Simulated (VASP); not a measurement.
# EuAlSi (P-6m2) in VASP: single point with PBEsol

Aim: the single point of EuAlSi with PBEsol.

Everything below comes from runs of VASP 6.6.1. Logs are shortened: lines on timing, memory, paths and dates and some standing lists are left out, and cuts for length are marked.

## (1) The cell of the first run

Symmetry: P-6m2, No. 187, hexagonal system. Conventional cell: a = 4.202 Å, b = 4.202 Å, c = 4.224 Å, α = 90.00°, β = 90.00°, γ = 120.00°. Within 3.3 Å of Al (site symmetry -6m2) lie 3 Si at 2.43 Å and 6 Eu at 3.22 Å. Within 4.3 Å of Eu (site symmetry -6m2) lie 6 Al at 3.22 Å and 6 Si at 3.22 Å and 8 Eu at 4.20 to 4.22 Å. Si (site symmetry -6m2) has 3 Al at 2.43 Å and 6 Eu at 3.22 Å within 3.3 Å.

## (2) Single point, PBEsol, collinear spin, ferromagnetic start

INCAR reads:

```
SYSTEM = EuAlSi
PREC = Accurate
ENCUT = 520
EDIFF = 1E-6
ISMEAR = 0
SIGMA = 0.05
LREAL = .False.
LASPH = .True.
NELM = 150
ALGO = Normal
ISIF = 2
LWAVE = .False.
LCHARG = .False.
ISPIN = 2
MAGMOM = 0 7.4 0
LORBIT = 11
LMAXMIX = 6
GGA = PS
NBANDS = 23
```

KPOINTS reads:

```
Automatic mesh
0
Gamma
  9 9 8
  0 0 0
```

POSCAR reads:

```
EuAlSi
1.0
    4.2017893016     -0.0000000029      0.0000000000
   -2.1008946483      3.6388562780      0.0000000000
    0.0000000000      0.0000000000      4.2236025217
Al Eu Si
1 1 1
Direct
    0.6666666667      0.3333333333      0.5000000000
    0.0000000000      0.0000000000      0.0000000000
    0.3333333333      0.6666666667      0.5000000000
```

Potentials or basis: VASP PAW PBE potentials, release 64 (Al, Eu, Si).

Launch:

```bash
$ cat potpaw_PBE.64/Al/POTCAR potpaw_PBE.64/Eu/POTCAR potpaw_PBE.64/Si/POTCAR > POTCAR
$ mpirun -np 1 vasp_std > vasp.out
```

OUTCAR:

```text
SYSTEM = EuAlSi
   PREC = Accurate
   ENCUT = 520
   EDIFF = 1E-6
   ISMEAR = 0
   LREAL = .False.
   LASPH = .True.
   NELM = 150
   ISIF = 2
   ISPIN = 2
   LORBIT = 11
   GGA = PS

 ion  position               nearest neighbor table
   1  0.667  0.333  0.500-   3 2.43   3 2.43   3 2.43   2 3.22   2 3.22   2 3.22   2 3.22   2 3.22
                             2 3.22
   2  0.000  0.000  0.000-   1 3.22   3 3.22   1 3.22   3 3.22   1 3.22   1 3.22   3 3.22   3 3.22
                             1 3.22   1 3.22   3 3.22   3 3.22
   3  0.333  0.667  0.500-   1 2.43   1 2.43   1 2.43   2 3.22   2 3.22   2 3.22   2 3.22   2 3.22
                             2 3.22

  LATTYP: Found a hexagonal cell.
 ALAT       =     4.2017893016
 C/A-ratio  =     1.0051914122

  Lattice vectors:

 A1 = (   4.2017893016,  -0.0000000029,   0.0000000000)
 A2 = (  -2.1008946483,   3.6388562780,   0.0000000000)
 A3 = (   0.0000000000,   0.0000000000,   4.2236025217)

Analysis of symmetry for initial positions (statically):
=====================================================================
 Subroutine PRICEL returns:
 Original cell was already a primitive cell.

 Routine SETGRP: Setting up the symmetry group for a
 hexagonal supercell.

 Subroutine GETGRP returns: Found 12 space group operations
 (whereof 12 operations were pure point group operations)
 out of a pool of 24 trial point group operations.

The static configuration has the point symmetry D_3h.

Analysis of symmetry for dynamics (positions and initial velocities):
=====================================================================
 Subroutine PRICEL returns:
 Original cell was already a primitive cell.

 Routine SETGRP: Setting up the symmetry group for a
 hexagonal supercell.

 Subroutine GETGRP returns: Found 12 space group operations
 (whereof 12 operations were pure point group operations)
 out of a pool of 24 trial point group operations.

The dynamic configuration has the point symmetry D_3h.

Analysis of structural, dynamic, and magnetic symmetry:
=====================================================================
 Subroutine PRICEL returns:
 Original cell was already a primitive cell.

 Routine SETGRP: Setting up the symmetry group for a
 hexagonal supercell.

 Subroutine GETGRP returns: Found 12 space group operations
 (whereof 12 operations were pure point group operations)
 out of a pool of 24 trial point group operations.

The overall configuration has the point symmetry D_3h.

 Subroutine INISYM returns: Found 12 space group operations
 (whereof 12 operations are pure point group operations),
 and found     1 'primitive' translations

----------------------------------------------------------------------------------------

                                     Primitive cell

  volume of cell :      64.5776

  direct lattice vectors                    reciprocal lattice vectors
     4.201789302 -0.000000003  0.000000000     0.237993847  0.137405811  0.000000000
    -2.100894648  3.638856278  0.000000000     0.000000000  0.274811623  0.000000000
     0.000000000  0.000000000  4.223602522     0.000000000  0.000000000  0.236764704

  length of vectors
     4.201789302  4.201789302  4.223602522     0.274811623  0.274811623  0.236764704

  position of ions in fractional coordinates (direct lattice)
     0.666666667  0.333333333  0.500000000
     0.000000000  0.000000000  0.000000000
     0.333333333  0.666666667  0.500000000

  ion indices of the primitive-cell ions
   primitive index   ion index
                 1           1
                 2           2
                 3           3

----------------------------------------------------------------------------------------

 KPOINTS: Automatic mesh

Automatic generation of k-mesh.
 Grid dimensions read from file:
 generate k-points for:    9    9    8

 Generating k-lattice:

  Cartesian coordinates                     Fractional coordinates (reciprocal lattice)
     0.026443761  0.015267312  0.000000000     0.111111111  0.000000000  0.000000000
     0.000000000  0.030534625  0.000000000     0.000000000  0.111111111  0.000000000
     0.000000000  0.000000000  0.029595588     0.000000000  0.000000000  0.125000000

  Length of vectors
     0.030534625  0.030534625  0.029595588

  Shift w.r.t. Gamma in fractional coordinates (k-lattice)
     0.000000000  0.000000000  0.000000000

 Subroutine IBZKPT returns following result:
 ===========================================

 Found     60 irreducible k-points:

 Following reciprocal coordinates:
            Coordinates               Weight
  0.000000  0.000000  0.000000      1.000000
  0.111111 -0.000000  0.000000      6.000000
  0.222222  0.000000  0.000000      6.000000
  0.333333  0.000000  0.000000      6.000000
  0.444444  0.000000  0.000000      6.000000
  0.111111  0.111111  0.000000      6.000000
[... 16 lines left out ...]
  0.333333  0.222222  0.125000     24.000000
  0.333333  0.333333  0.125000      4.000000
 [... further k-points ...]
   k-points           NKPTS =     60   k-points in BZ     NKDIM =     60   number of bands    NBANDS=     23
   number of dos      NEDOS =    301   number of ions     NIONS =      3
   total plane-waves  NPLWV =  32768
   dimension x,y,z NGX =    32 NGY =   32 NGZ =   32
   dimension x,y,z NGXF=    64 NGYF=   64 NGZF=   64
   ions per type =               1   1   1
   NGX,Y,Z   is equivalent  to a cutoff of  12.66, 12.66, 12.60 a.u.
   NGXF,Y,Z  is equivalent  to a cutoff of  25.32, 25.32, 25.19 a.u.
 SYSTEM =  EuAlSi
   PREC   = accura    normal or accurate (medium, high low for compatibility)
   ISTART =      0    job   : 0-new  1-cont  2-samecut
   ICHARG =      2    charge: 1-file 2-atom 10-const
   ISPIN  =      2    spin polarized calculation?
   LNONCOLLINEAR =      F non collinear calculations
   LSORBIT =      F    spin-orbit coupling
   LASPH  =      T    aspherical Exc in radial PAW
   ENCUT  =  520.0 eV  38.22 Ry    6.18 a.u.   7.81  7.81  7.85*2*pi/ulx,y,z
   NELM   =    150;   NELMIN=  2; NELMDL= -5     # of ELM steps
   EDIFF  = 0.1E-05   stopping-criterion for ELM
   LREAL  =      F    real-space projection
   EDIFFG = 0.1E-04   stopping-criterion for IOM
   NSW    =      0    number of steps for IOM
   IBRION =     -1    ionic relax: 0-MD 1-quasi-New 2-CG
   NFREE  =      0    steps in history (QN), initial steepest desc. (CG)
   ISIF   =      2    stress and relaxation
   ISYM   =      2    0-nonsym 1-usesym 2-fastsym
   POTIM  = 0.5000    time-step for ionic-motion
   TEBEG  =    0.0;   TEEND  =   0.0 temperature during run
   PSTRESS=    0.0 pullay stress
   NELECT =      24.0000    total number of electrons
   NUPDOWN=      -1.0000    fix difference up-down
   EMIN   =  10.00;   EMAX   =-10.00  energy-range for DOS
   EFERMI =   0.00;   METHOD = LEGACY
   ISMEAR =     0;   SIGMA  =   0.05  broadening in eV -4-tet -1-fermi 0-gaus
   EFERMI_NEDOS =   21; number of points for ismear=-14 and -15
   IALGO  =     38    algorithm
   IMIX   =      4    mixing-type and parameters
     AMIX     =   0.40;   BMIX     =  1.00
     AMIX_MAG =   1.60;   BMIX_MAG =  1.00
  volume/ion in A,a.u.               =      21.53       145.26
  Fermi-wavevector in a.u.,A,eV,Ry     =   1.177022  2.224249 18.849244  1.385380
  Thomas-Fermi vector in A             =   2.313376
   LORBIT       =     11    0 simple, 1 ext, 2 COOP (PROOUT), +10 PAW based schemes
   GGA     = PS    functional components
   LHFCALC =     F    Hartree Fock is set to
   AEXX    =    0.0000 exact exchange contribution
   IVDW    =     0    specifies the selected vdW correction
   LEPSILON=     F    determine dielectric tensor
   LRPA    =     F    only Hartree local field effects (RPA)
 spin polarized calculation
 Gauss-broadening in eV      SIGMA  =   0.05
  energy-cutoff  :      520.00
  volume of cell :       64.58
 maximum number of plane-waves:      1758
 NGX is ok and might be reduce to    32
   NGX = 15   NGY = 15   NGZ = 15

 number of electron      24.0000003 magnetization       6.9513379

 Free energy of the ion-electron system (eV)
  ---------------------------------------------------
  ext. energy  EPLUGINS =         0.00000000
  ---------------------------------------------------
  free energy    TOTEN  =       -23.21958318 eV

  energy without entropy =      -23.21598570  energy(sigma->0) =      -23.21778444

 E-fermi :   5.1648     XC(G=0): -10.3121

 val. band max:        5.1645892023   @ k =   0.1111  -0.0000   0.0000
 cond. band min:       5.1662773527   @ k =   0.2222   0.2222   0.2500
 fundamental gap:      0.0016881504
 Fermi energy:         5.1647949867

 spin component 1

 k-point     1 :       0.0000    0.0000    0.0000
  band No.  band energies     occupation
      1     -35.8568      1.00000
      2     -14.6359      1.00000
      3     -14.4846      1.00000
      4     -14.4846      1.00000
      5      -4.8026      1.00000
      6       3.4209      1.00000
[... 613 lines left out ...]
     22      11.4233      0.00000
     23      12.3096      0.00000

 [... further k-points ...]

 spin component 2

 k-point     1 :       0.0000    0.0000    0.0000
  band No.  band energies     occupation
      1     -32.8614      1.00000
      2     -12.4589      1.00000
      3     -12.2850      1.00000
      4     -12.2850      1.00000
      5      -4.6785      1.00000
      6       3.5584      1.00000
[... 613 lines left out ...]
     22      11.9807      0.00000
     23      12.9092      0.00000

 [... further k-points ...]

------------------------ aborting loop because EDIFF is reached ----------------------------------------

  FORCE on cell =-STRESS in cart. coord.  units (eV):
  Direction    XX          YY          ZZ          XY          YZ          ZX
  --------------------------------------------------------------------------------------
  -------------------------------------------------------------------------------------
  Total       -0.0241989     -0.0241989     -0.1091261      0.0000000      0.0000000      0.0000000
  in kB       -0.6003765     -0.6003765     -2.7074273      0.0000000      0.0000000      0.0000000
  external PRESSURE =      -1.3027268 kB  Pullay stress =       0.0000000 kB

 VOLUME and BASIS-vectors are now :
 -----------------------------------------------------------------------------
  energy-cutoff  :      520.00
  volume of cell :       64.58
      direct lattice vectors                 reciprocal lattice vectors
     4.201789302 -0.000000003  0.000000000     0.237993847  0.137405811  0.000000000
    -2.100894648  3.638856278  0.000000000     0.000000000  0.274811623  0.000000000
     0.000000000  0.000000000  4.223602522     0.000000000  0.000000000  0.236764704

 POSITION                                       TOTAL-FORCE (eV/Angst)
 -----------------------------------------------------------------------------------
      2.10089      1.21295      2.11180         0.000000     -0.000000      0.000000
      0.00000      0.00000      0.00000        -0.000000      0.000000      0.000000
      0.00000      2.42590      2.11180        -0.000000      0.000000      0.000000
 -----------------------------------------------------------------------------------
    total drift:                               -0.000000      0.000000      0.000000

  FREE ENERGIE OF THE ION-ELECTRON SYSTEM (eV)
  ---------------------------------------------------
  free  energy   TOTEN  =       -23.2195831825 eV

  energy  without entropy=      -23.2159856966  energy(sigma->0) =      -23.21778444

 total charge

# of ion       s       p       d       f       tot
--------------------------------------------------
    1        0.416   0.420   0.000   0.000   0.836
    2        2.033   5.706   0.456   6.505  14.700
    3        0.750   0.938   0.000   0.000   1.688
--------------------------------------------------
tot          3.198   7.064   0.456   6.505  17.223

 magnetization (x)

# of ion       s       p       d       f       tot
--------------------------------------------------
    1       -0.002   0.005   0.000   0.000   0.004
    2       -0.009  -0.095   0.110   6.480   6.486
    3       -0.006  -0.019   0.000   0.000  -0.024
--------------------------------------------------
tot         -0.017  -0.108   0.110   6.480   6.465
```

It took 6.6 min on 1 thread of AMD EPYC 7R13, shared host; peak memory 0.29 GiB.

Results:

| Quantity | Value |
| --- | --- |
| Free energy | -23.2196 eV |
| Pressure | -0.1 GPa |
| Net moment | 6.95 μB per cell |
| Site moments | Al +0.00; Eu +6.49; Si -0.02 μB |
| Valence electrons inside the program's atomic spheres | Al 0.84; Eu 14.70; Si 1.69 |

Caveat: the PAW data sets were made with another functional, which shifts forces and pressure a little; spin-orbit coupling is left out, which moves the levels of the heavy elements; semilocal functionals describe open f shells poorly, which spoils levels, moments and volumes. The state reached can hang on the start; a lower one may exist.
